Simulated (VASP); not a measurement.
# How U changes NiI2

Wanted: how far the results for NiI2 hang on the Hubbard correction. The start is a cell from a database of measured crystal structures.

Program: VASP 6.6.1. Level of theory: PBEsol, spin-polarised from a ferromagnetic start (one magnetic atom a cell); plane waves and PAW (I, Ni), in the first sound run; inputs show where later runs differ. Results are calculated unless marked as measured.

This is a report of a sequence of runs, with most program output left out.

The database entry behind the starting cell differs from later determinations by our own check (an axis about 0.9 % short against later determinations), so it need not match the best structure at ambient conditions.

## Step 1: The starting structure

It takes space group R-3m (No. 166, trigonal). Conventional cell: a = 3.892 Å, b = 3.892 Å, c = 19.634 Å, α = 90.00°, β = 90.00°, γ = 120.00°. Nearest to I lie 3 Ni at 2.78 Å. Nearest to Ni lie 6 I at 2.78 Å. Farther neighbours and most contacts between anions are not listed.

Coordinates:

```cif
data_structure
_symmetry_space_group_name_H-M 'R-3m:H'
_symmetry_Int_Tables_number 166
_cell_length_a 3.8920
_cell_length_b 3.8920
_cell_length_c 19.6340
_cell_angle_alpha 90.000
_cell_angle_beta 90.000
_cell_angle_gamma 120.000
_cell_volume 257.56
loop_
_atom_site_label
_atom_site_type_symbol
_atom_site_symmetry_multiplicity
_atom_site_Wyckoff_symbol
_atom_site_fract_x
_atom_site_fract_y
_atom_site_fract_z
_atom_site_occupancy
I1 I 6 c 0.66667 0.33333 0.08333 1
Ni1 Ni 3 a 0.00000 0.00000 0.00000 1
```

## Step 2: Series over U, U 0, J 0

U penalises partly filled orbitals; repeating the run over U shows how far moments and gap depend on it.

The input, INCAR:

```
SYSTEM = NiI2
PREC = Accurate
ENCUT = 350
EDIFF = 1E-06
NELM = 150
ISMEAR = 0
SIGMA = 0.05
LREAL = .FALSE.
ALGO = Normal
GGA = PS
NBANDS = 18
ISPIN = 2
MAGMOM = 0 0 1
LASPH = .TRUE.
LMAXMIX = 4
LORBIT = 11
LWAVE = .FALSE.
LCHARG = .FALSE.
KPAR = 2
AMIX = 0.2
BMIX = 1E-04
AMIX_MAG = 0.8
BMIX_MAG = 1E-04
NEDOS = 1200
```

The input, POSCAR:

```
NiI2
1.0
    1.9460000000      1.1235236238      6.5446666667
   -1.9460000000      1.1235236238      6.5446666667
    0.0000000000     -2.2470472477      6.5446666667
I Ni
2 1
Direct
    0.7500000000      0.7500000000      0.7500000000
    0.2500000000      0.2500000000      0.2500000000
    0.0000000000      0.0000000000      0.0000000000
```

The input, KPOINTS:

```
Automatic mesh
0
Gamma
5 5 5
0 0 0
```

The projector-augmented-wave data sets are I and Ni (PBE family, release 64).

Run with:

```
mpirun -np 2 vasp_std
```

The job ended after 71 s (2 MPI ranks of Intel Xeon Platinum 8259CL at 2.50GHz (Skylake/Cascade Lake), shared host; peak memory 0.61 GiB).

The cell holds one magnetic atom, so no antiferromagnetic order fits into it. The k-mesh is coarse for a metal. The PAW data sets were made with PBE, which is usual practice but a small mismatch for other functionals. Oxides and halides of Ni are often magnetic insulators, and a metal at this level, without U or exact exchange, may be an artefact, though some of them are metals in fact.

This step gave:

```yaml
electronic_cycles: 15
electrons: 24
free_energy_toten: -9.776 eV
energy_at_zero_smearing: -9.776 eV
fermi_energy: 4.954 eV
moment_of_the_cell_from_the_last_line_of_the_log: 1.914 μB
labelled_metallic_from_the_levels_on_this_mesh: yes
```

Spin moment in the PAW sphere by atom:

```csv
atom,spin moment in the PAW sphere (μB)
I1,0.23
I2,0.23
Ni3,1.21
```

Force by atom:

```csv
atom,x (eV/Å),y (eV/Å),z (eV/Å),size
I1,0.00,0.00,-1.01,1.01
I2,0.00,0.00,1.01,1.01
Ni3,0.00,0.00,0.00,0.00
```

Energy at zero smearing: -9.77563 eV.

## Step 3: Series over U, U 1, J 0

This step: PBEsol, DFT+U (Ni d 1 eV), spin-polarised from a ferromagnetic start (one magnetic atom a cell); plane waves and PAW (I, Ni) (VASP 6.6.1).

INCAR, as its differences from that of step 2:

```diff
@@ -13,2 +13,8 @@
 MAGMOM = 0 0 1
+LDAU = .TRUE.
+LDAUTYPE = 2
+LDAUL = -1 2
+LDAUU = 0 1
+LDAUJ = 0 0
+LDAUPRINT = 1
 LASPH = .TRUE.
```

POSCAR is that of step 2.

KPOINTS is that of step 2.

Run with:

```
mpirun -np 2 vasp_std
```

Wall time 70 s (2 MPI ranks); peak memory 0.6 GiB.

The gap is read on the k-mesh alone, so it is an upper bound where the band edges lie off the mesh.

This step gave:

| Property | Result |
| --- | --- |
| electronic cycles | 16 |
| free energy (TOTEN) | -9.329 eV |
| energy at zero smearing | -9.328 eV |
| Fermi energy | 4.950 eV |
| moment of the cell, from the last line of the log | 1.995 μB |
| labelled metallic, from the levels on this mesh | no |
| gap on the k-mesh | 0.1071 eV |
| least direct gap on the k-mesh | 0.3238 eV |

Spin moment in the PAW sphere by atom:

```csv
atom,spin moment in the PAW sphere (μB)
I1,0.24
I2,0.24
Ni3,1.29
```

Force by atom:

```csv
atom,x (eV/Å),y (eV/Å),z (eV/Å),size
I1,0.000,0.000,-0.970,0.970
I2,0.000,0.000,0.970,0.970
Ni3,0.000,0.000,0.000,0.000
```

Energy at zero smearing: -9.32838 eV.

## Step 4: Series over U, U 5, J 0

This step: PBEsol, DFT+U (Ni d 5 eV), spin-polarised from a ferromagnetic start (one magnetic atom a cell); plane waves and PAW (I, Ni) (VASP 6.6.1).

INCAR, as its differences from that of step 3:

```diff
@@ -16,3 +16,3 @@
 LDAUL = -1 2
-LDAUU = 0 1
+LDAUU = 0 5
 LDAUJ = 0 0
```

POSCAR is that of step 3.

KPOINTS is that of step 3.

Run with:

```
mpirun -np 2 vasp_std
```

Wall time 1.8 min (2 MPI ranks); peak memory 0.6 GiB.

Energy at zero smearing: -7.84046 eV.

The run ends at a pressure of -1.89 GPa, with forces up to 0.76 eV/Å.

## Step 5: Series over U, U 6, J 0.9

This step: PBEsol, DFT+U (Ni d 6 eV), spin-polarised from a ferromagnetic start (one magnetic atom a cell); plane waves and PAW (I, Ni) (VASP 6.6.1).

INCAR, as its differences from that of step 4:

```diff
@@ -14,6 +14,6 @@
 LDAU = .TRUE.
-LDAUTYPE = 2
+LDAUTYPE = 4
 LDAUL = -1 2
-LDAUU = 0 5
-LDAUJ = 0 0
+LDAUU = 0 6
+LDAUJ = 0 0.9
 LDAUPRINT = 1
```

POSCAR is that of step 4.

KPOINTS is that of step 4.

Run with:

```
mpirun -np 2 vasp_std
```

The job ended after 69 s (2 MPI ranks; peak memory 0.6 GiB; 2.1 min of CPU time).

The density of states is cut at 6.8 eV, since the bands computed begin to run out above.

Energy at zero smearing: -7.58346 eV.

## Step 6: Series over U, U 8, J 0

This step: PBEsol, DFT+U (Ni d 8 eV), spin-polarised from a ferromagnetic start (one magnetic atom a cell); plane waves and PAW (I, Ni) (VASP 6.6.1).

INCAR, as its differences from that of step 5:

```diff
@@ -14,6 +14,6 @@
 LDAU = .TRUE.
-LDAUTYPE = 4
+LDAUTYPE = 2
 LDAUL = -1 2
-LDAUU = 0 6
-LDAUJ = 0 0.9
+LDAUU = 0 8
+LDAUJ = 0 0
 LDAUPRINT = 1
```

POSCAR is that of step 5.

KPOINTS is that of step 5.

Run with:

```
mpirun -np 2 vasp_std
```

It took 97 s on 2 MPI ranks; peak memory 0.61 GiB.

Spin moment in the PAW sphere by atom:

```csv
atom,spin moment in the PAW sphere (μB)
I1,0.11
I2,0.11
Ni3,1.68
```

Energy at zero smearing: -7.02832 eV.

The run ends at a pressure of -1.06 GPa, with forces up to 0.61 eV/Å.

## Step 7: Summary

This step: DFT+U series, PBEsol; plane waves and PAW (VASP 6.6.1).

This step runs nothing: it gathers the runs above.

Energies at different U are not comparable. U series, by row:

```csv
U (eV),J (eV),LDAUTYPE,start,energy (eV/atom),mean moment (μB),gap on the mesh (eV),pressure (GPa)
0,0,-,fm,-3.259,1.214,0,-3.469
1,0,2,fm,-3.109,1.29,0.1071,-3.006
5,0,2,fm,-2.613,1.502,0.9374,-1.893
6,0.9,4,fm,-2.528,1.489,0.5961,-2.123
8,0,2,fm,-2.343,1.679,1.662,-1.057
```

## Step 8: Summary of results

```yaml
u_0_ev_j_0_ev_fm_start: mean size of the moments 1.21 μB
u_1_ev_j_0_ev_fm_start: mean size of the moments 1.29 μB
u_5_ev_j_0_ev_fm_start: mean size of the moments 1.50 μB
u_6_ev_j_0p9_ev_fm_start: mean size of the moments 1.49 μB
u_8_ev_j_0_ev_fm_start: mean size of the moments 1.68 μB
```

In words: For the ferromagnetic start without J, from U = 0 to 8 eV the mean moment goes from 1.21 to 1.68 μB, the gap on the mesh from 0.00 to 1.66 eV, and the pressure goes from -3.5 to -1.1 GPa. A jump between neighbouring rows can also mean that the runs ended in different spin or orbital states. U acts inside the PAW spheres, so the same number means something else in a code with other projectors.

[Lines on the potential files, build, host, timing and source positions are cut from VASP's logs without a mark.]

[Logs are printed without paths, hosts, clocks, repeated set-up lines and the standing remarks that a program may print on its own settings, such as how far it seeks lower states.]

[Hosts, paths, dates, database ids (printed as entryN), source tags and the programs' standing remarks are cut or masked in the printed files.]

[In band tables of VASP the shares of atoms and orbitals are scaled to a sum of 1 inside the atoms' spheres.]

[Runs that stopped without an error message from VASP are left out.]
